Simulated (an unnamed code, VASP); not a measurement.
# PIr2 in two plane-wave programs, part 2 of 2

One calculation is typed for both programs; each brings its own data sets and cutoff. How far apart do they land? The cell is taken from a series of VASP runs on this material, whose earlier steps may have relaxed, scaled or displaced it; both programs get it as it stands.

VASP 6.6.1 and the unnamed code.

So far: The structure; VASP: relaxation of cell and atoms, PBEsol, spin-orbit coupling.

### Step 3. The unnamed code: relaxation of cell and atoms, PBEsol, spin-orbit coupling

Level of this step: the unnamed code beside VASP: Kohn-Sham DFT, plane waves, PBEsol, spin-orbit coupling (unnamed code).

The unnamed code runs on its fully relativistic PAW (standard-fr) files.

The same cell, functional, mesh and smearing now go to the unnamed code, which takes its cutoff from its data sets.

File input.yaml:

```yaml
crystal:
  lattice:
    - [0.0, 2.7709687092, 2.7709687092]
    - [2.7709687092, 0.0, 2.7709687092]
    - [2.7709687092, 2.7709687092, 0.0]
  atoms:
    - { symbol: Ir, position: [0.75, 0.75, 0.75] }
    - { symbol: Ir, position: [0.25, 0.25, 0.25] }
    - { symbol: P, position: [0.0, 0.0, 0.0] }
hamiltonian:
  xc: pbesol
  pseudopotentials: { kind: paw_fr }
magnetization:
  noncollinear: true
  spin_orbit: true
kpoints:
  mp_grid: { grid: [10, 10, 10] }
scf:
  occupations: { method: methfessel_paxton, width: 0.15 }
relax:
  f_tol: 0.01
  max_steps: 60
  cell: { stress_tol: 0.05 }
output:
  forces: true
  stress: true
```

The run is started by

```
$ dft run input.yaml --threads 4 --pin off --max-ram 9216MiB --backend cpu --events-out ev --progress --plain --runs-dir out
```

Numbers of over 12 decimals in the logs are rounded to 6 here.

Log:

```text
Engine: dft, aarch64-unknown-linux-gnu
Pseudopotentials: kind: paw_fr
Pseudopotential: Ir, paw_fr, valence charge 17, recommended cutoff 420 eV (normal), Ir.paw#standard-fr
Pseudopotential: P, paw_fr, valence charge 5, recommended cutoff 420 eV (normal), P.paw#standard-fr
Functional definition: PBEsol
  exchange = pbesol_x
  correlation = pbesol_c
non-collinear run that drives no moment, with spin-orbit: no starting moment large enough to seed its density (crystal.atoms[].spin), no starting occupations that ask for one, no magnetisation constraint and no magnetic field, so the semilocal B_xc is pinned to zero
Crystal: 3 atoms, lattice volume = 42.552 Å³
Basis set: ecut = 420 eV, 869 PW (Γ), exchange–correlation on 54×54×54 points (8 copies of the dense FFT grid, shifted against one another)
Bands: 48, of which v1, the nominal top of the filled ones, is band 39 counted from 1 (38 counted from 0)
Symmetry: 48 space group operations + 48 with time reversal
Magnetic group: BNS 225.117 (UNI 1619), of the structure as read, at distance tolerance 3.5e-5 Å
k-points: 47 of 1000
Projection manifold: j_resolved (fully-relativistic pseudo-atomic orbitals)
Non-local potential: Ir, projectors of the file, l = 0: 3, l = 1: 4, l = 2: 4, l = 3: 2
Non-local potential: P, projectors of the file, l = 0: 2, l = 1: 4, l = 2: 4
PAW form: soft (Blöchl's): semilocal exchange-correlation on the pseudo side does not see the compensation charge
PAW frozen core: Ir, regenerated for the run's functional, and the local potential with it (the file was generated under x = pbe(κ = 0.804, μ = 0.219515), c = pbe(β = 0.066725))
PAW frozen core: P, regenerated for the run's functional, and the local potential with it (the file was generated under x = pbe(κ = 0.804, μ = 0.219515), c = pbe(β = 0.066725))
PAW one-centre angular grid: Ir, 590 points (default); XC on 64 Gauss nodes
PAW one-centre angular grid: P, 110 points (default); XC on 64 Gauss nodes
Initial density: superposition of atomic densities (chi_scale 0.1, normalization cell, long waves kept (reshape's long-wave potential 0.00 eV rms))
Initial wavefunctions: pseudopotential atomic-orbital guess
Functional: x = pbesol(κ = 0.804, μ = 0.123457), c = pbesol(β = 0.046)
SCF iter   1: F=—  HF=-24401.988490 eV  |F-HF|=—  |Δ(HF+E_count)|=         —  Δρ=4.61e-2  dr2=4.32e-1  dr2_m=0.00e0 (ungated)  ethr=3.10e-3  |M|=0.00e0 ∫|m|=0.00e0 μB  |m|>n=0.0e0 m-floor=0.0e0 τ_xc=0.0e0  β_m=0.30  ⟨swp⟩=6.6  Hψ=5120  notcnv=0
preconditioner: auto → Kerker (q_TF=auto, 2.689 Å⁻¹)  [metal: Δε(μ)=0.023 eV  Ē_g=8.639 eV  σ=0.150 eV  W_gap=0.13  n_scr=14 (ndim 8)  ℏωp=27.3 eV  f_vac=0.000  D(μ)=1.08/eV (n_scr^D=8)]
spin=Noncollinear: Kerker preconditioning applied to the charge; magnetization (m_x, m_y, m_z) channels mix plain (no charge-response kernel on spin).
SCF iter   2: F=—  HF=-24401.915075 eV  |F-HF|=—  |Δ(HF+E_count)|=   7.34e-2  S|Δr|=    0.00e0  Δρ=3.50e-2  dr2=2.66e-1  dr2_m=0.00e0 (ungated)  ethr=1.11e-3  |M|=0.00e0 ∫|m|=0.00e0 μB  |m|>n=0.0e0 m-floor=0.0e0 τ_xc=0.0e0  β_m=0.65  ⟨swp⟩=1.0  Hψ=1316  notcnv=0
SCF iter   3: F=—  HF=-24401.808772 eV  |F-HF|=—  |Δ(HF+E_count)|=   1.06e-1  S|Δr|=    0.00e0  Δρ=4.96e-3  dr2=1.13e-2  dr2_m=0.00e0 (ungated)  ethr=6.82e-4  |M|=0.00e0 ∫|m|=0.00e0 μB  |m|>n=0.0e0 m-floor=0.0e0 τ_xc=0.0e0  β_m=0.82  ⟨swp⟩=2.6  Hψ=1712  notcnv=0
SCF iter   4: F=—  HF=-24401.806087 eV  |F-HF|=—  |Δ(HF+E_count)|=   2.69e-3  S|Δr|=    0.00e0  Δρ=2.00e-3  dr2=2.53e-3  dr2_m=0.00e0 (ungated)  ethr=2.89e-5  |M|=0.00e0 ∫|m|=0.00e0 μB  |m|>n=0.0e0 m-floor=0.0e0 τ_xc=0.0e0  β_m=0.88  ⟨swp⟩=2.0  Hψ=1529  notcnv=0
SCF iter   5: F=—  HF=-24401.805723 eV  |F-HF|=—  |Δ(HF+E_count)|=   3.64e-4  S|Δr|=    0.00e0  Δρ=8.29e-4  dr2=3.70e-4  dr2_m=0.00e0 (ungated)  ethr=6.49e-6  |M|=0.00e0 ∫|m|=0.00e0 μB  |m|>n=0.0e0 m-floor=0.0e0 τ_xc=0.0e0  β_m=0.94  ⟨swp⟩=2.0  Hψ=1348  notcnv=0
SCF iter   6: F=—  HF=-24401.805706 eV  |F-HF|=—  |Δ(HF+E_count)|=   1.64e-5  S|Δr|=    0.00e0  Δρ=1.68e-4  dr2=1.04e-5  dr2_m=0.00e0 (ungated)  ethr=9.50e-7  |M|=0.00e0 ∫|m|=0.00e0 μB  |m|>n=0.0e0 m-floor=0.0e0 τ_xc=0.0e0  β_m=0.97  ⟨swp⟩=2.0  Hψ=1524  notcnv=0
SCF iter   7: F=—  HF=-24401.805709 eV  |F-HF|=—  |Δ(HF+E_count)|=   3.14e-6  S|Δr|=    0.00e0  Δρ=2.14e-5  dr2=1.18e-7  dr2_m=0.00e0 (ungated)  ethr=2.66e-8  |M|=0.00e0 ∫|m|=0.00e0 μB  |m|>n=0.0e0 m-floor=0.0e0 τ_xc=0.0e0  β_m=0.98  ⟨swp⟩=2.0  Hψ=1560  notcnv=0  defer=24
SCF iter   8: F=-24401.805710 eV  HF=-24401.805710 eV  |F-HF|=3.35e-9  |Δ(HF+E_count)|=   1.55e-7  S|Δr|=    0.00e0  Δρ=3.44e-6  dr2=3.55e-9  dr2_m=0.00e0 (ungated)  ethr=2.56e-10  |M|=0.00e0 ∫|m|=0.00e0 μB  |m|>n=0.0e0 m-floor=0.0e0 τ_xc=0.0e0  ⟨swp⟩=4.0  Hψ=3519  notcnv=0
SCF 1 converged in 8 iterations: F = -24401.805710 eV  dr2 = 3.55e-9
  greatest PAW one-centre occupation: 1.000 electrons in one spin orbital (limit 2), on the Ir atom at site 1 (counted from 0), in its partial waves of l = 0
relax step   1: F+E_penalty+E_count = -24401.80570962 eV  Δ(F+E_penalty+E_count) = +0.000e0 eV  max|allowed force component| = 2.467e-17 eV/Å  Δτ_max = 0.0000 Å  P = -1.434 GPa  Ω = 42.552 Å³  (8 SCF iters, dr2 threshold 1.00e-7 eV, accepted)
[...]
relax step   2: F+E_penalty+E_count = -24401.80662336 eV  Δ(F+E_penalty+E_count) = -9.137e-4 eV  max|allowed force component| = 1.696e-16 eV/Å  Δτ_max = 0.0000 Å  P = +0.517 GPa  Ω = 42.275 Å³  energy of the carried Pulay correction = +1.085e-4 eV  (5 SCF iters, dr2 threshold 3.00e-7 eV, accepted)
[...]
relax step   3: F+E_penalty+E_count = -24401.80671122 eV  Δ(F+E_penalty+E_count) = -8.786e-5 eV  max|allowed force component| = 8.172e-17 eV/Å  Δτ_max = 0.0000 Å  P = -0.005 GPa  Ω = 42.348 Å³  energy of the carried Pulay correction = +7.981e-5 eV  (4 SCF iters, dr2 threshold 3.00e-7 eV, accepted)
[...]
relax step   4: F+E_penalty+E_count = -24401.80662858 eV  Δ(F+E_penalty+E_count) = +8.264e-5 eV  max|allowed force component| = 1.002e-16 eV/Å  Δτ_max = 0.0000 Å  P = -0.003 GPa  Ω = 42.348 Å³  stress off target by 3.27e-3 GPa  SCF on the basis re-selected at this cell (its energy is not comparable with the rows above)  (5 SCF iters)
basis re-selected at this cell: Δ(F+E_penalty+E_count) = +8.264e-5 eV, ΔP = +0.001 GPa vs the last step (what re-selecting the basis moved, of the pressure what is left beyond the Pulay correction that the steps carried, after the strain that the cell walked since its last selection, with what the two solves' SCF thresholds leave and, on support functions, any second-order correction that the steps lacked; it is no m [...]
SCF converged after 5 iterations
Stability not checked: this state was not tested for a lower state beside it, because cold or Methfessel-Paxton smearing, or corrected tetrahedra, fill the levels in a way that the test cannot read (fill_not_monotonic; see scf.lower_state_search)
Magnetization: |M| = 0.0000 μB,  M = (+0.0000, +0.0000, +0.0000) μB
Absolute magnetization: 0.0000 μB (∫|m|)
  site 0: m = (+0.0000, +0.0000, +0.0000) μB, |m| = 0.0000 μB  (R = 0.99 Å)
  site 1: m = (+0.0000, +0.0000, +0.0000) μB, |m| = 0.0000 μB  (R = 0.99 Å)
  site 2: m = (+0.0000, +0.0000, +0.0000) μB, |m| = 0.0000 μB  (R = 0.99 Å)
Free energy (F): -24401.806629 eV
Harris-Foulkes:  -24401.806629 eV  (|F-HF|=3.64e-12)
Internal energy: -24401.808354 eV  (E = F + TS)
E sigma→0 (E₀):  -24401.807060 eV
Entropy (-TS):   0.001726 eV (0.575 meV/atom)
Fermi energy:    20.626446 eV
--- Per-component energies (eV) ---
  E_band       = -272.989549
  E_kinetic    = 1328.977339
  E_local      = -2862.340072  (includes V_loc(G=0)·N_el)
  E_nonlocal   = 167.230591
  E_hartree    = 1115.360000
  E_xc         = -597.797127
  E_vxc        = -665.332889  (∫ρ·V_xc dr)
  E_paw        = -18781.935385  (= ΣΔE_a)
  E_vpaw       = -472.244620  (= ΣTr[D̂ρ^β])
  E_aug_tail   = 0.000139  (compensation charges beyond the density's cutoff)
  E_ewald      = -4771.890938
  E_core_change = 0.587098  (= ΣΔE_core)
  E_smearing   = 0.001726  (= −TS)
  E_closure    = 0.000000  (closes the sum)
  Σ components = -24401.806629   (vs F -24401.806629, Δ=0.00e0)
--- Forces (eV/Å), atoms counted from 1 ---
  atom   1  Ir    -0.00000000     0.00000000     0.00000000
  atom   2  Ir     0.00000000    -0.00000000    -0.00000000
  atom   3  P      0.00000000    -0.00000000    -0.00000000
  max |Σ_I F_I| component: 1.85e-17 eV/Å
--- Stress (GPa, compression-positive) ---
       -0.003273       0.000000       0.000000
        0.000000      -0.003273       0.000000
        0.000000       0.000000      -0.003273
  P = ⅓ Tr σ = -0.0033 GPa (-0.033 kbar)
--- Relaxed structure (3 steps of the walk, 3 accepted, 1 SCFs on fresh bases) ---
  F+E_penalty+E_count = -24401.80662858 eV   max|allowed force component| = 1.002e-16 eV/Å   (the final SCF, on the basis selected at the relaxed cell)
  cell:  # Å, volume = 42.3483 Å³
    - [0, 2.766530, 2.766530]
    - [2.766530, 0, 2.766530]
    - [2.766530, 2.766530, 0]
  atoms:
    - { symbol: Ir, position: [0.75, 0.75, 0.75] }
    - { symbol: Ir, position: [0.25, 0.25, 0.25] }
    - { symbol: P, position: [0, 0, 0] }
```

The job ended after 13 s (4 threads of Arm Neoverse V1, shared host; peak memory 0.56 GiB).

### Step 4. Side by side

Known differences besides the potentials themselves: spin-orbit coupling enters by fully relativistic files in the unnamed code and inside the spheres in VASP; both relaxations stop at a tolerance, which leaves soft axes loose, and VASP keeps its plane-wave basis; the data sets hold 39 valence electrons in the unnamed code (fully relativistic PAW (standard-fr) files) and 23 in VASP; the cutoff is 420 eV in the unnamed code and 450 eV in VASP; the unnamed code makes its cores anew for this functional, VASP keeps those of its PBE data sets; the unnamed code adds a Pulay correction to the stress that steers its cell, VASP none. Total energies have different zeros and are not compared.

Both answers:

```csv
quantity,unnamed code,VASP,difference
volume (Å³),42.35,42.55,-0.48 %
"edge a after relaxation, in the typed setting (Å)",3.913,3.919,-0.16 %
```

The walks stopped with 0.00 GPa left in the unnamed code and -0.01 GPa in VASP; each walk ends within a tolerance, so the volume difference is uncertain by about these residues over the bulk modulus, most in soft cells.

### Step 5. Summary of results

| Quantity | Value |
| --- | --- |
| difference in volume (relaxation of cell and atoms, PBEsol, spin-orbit coupling) | -0.48 % |

In words: The difference in volume is -0.48 % (relaxation of cell and atoms, PBEsol, spin-orbit coupling), within the 1.2 % picked in this series as the mark of a large difference, as far as the stopping tolerances let one tell. How closely two codes agree says nothing of how well the functional describes the real material.

[Lines on the potential files, build, host, timing and source positions are cut from VASP's logs without a mark.]

[Logs are printed without paths, hosts, clocks, repeated set-up lines and the standing remarks that a program may print on its own settings, such as how far it seeks lower states.]

[Hosts, paths, dates, database ids (printed as entryN), source tags and the programs' standing remarks are cut or masked in the printed files.]
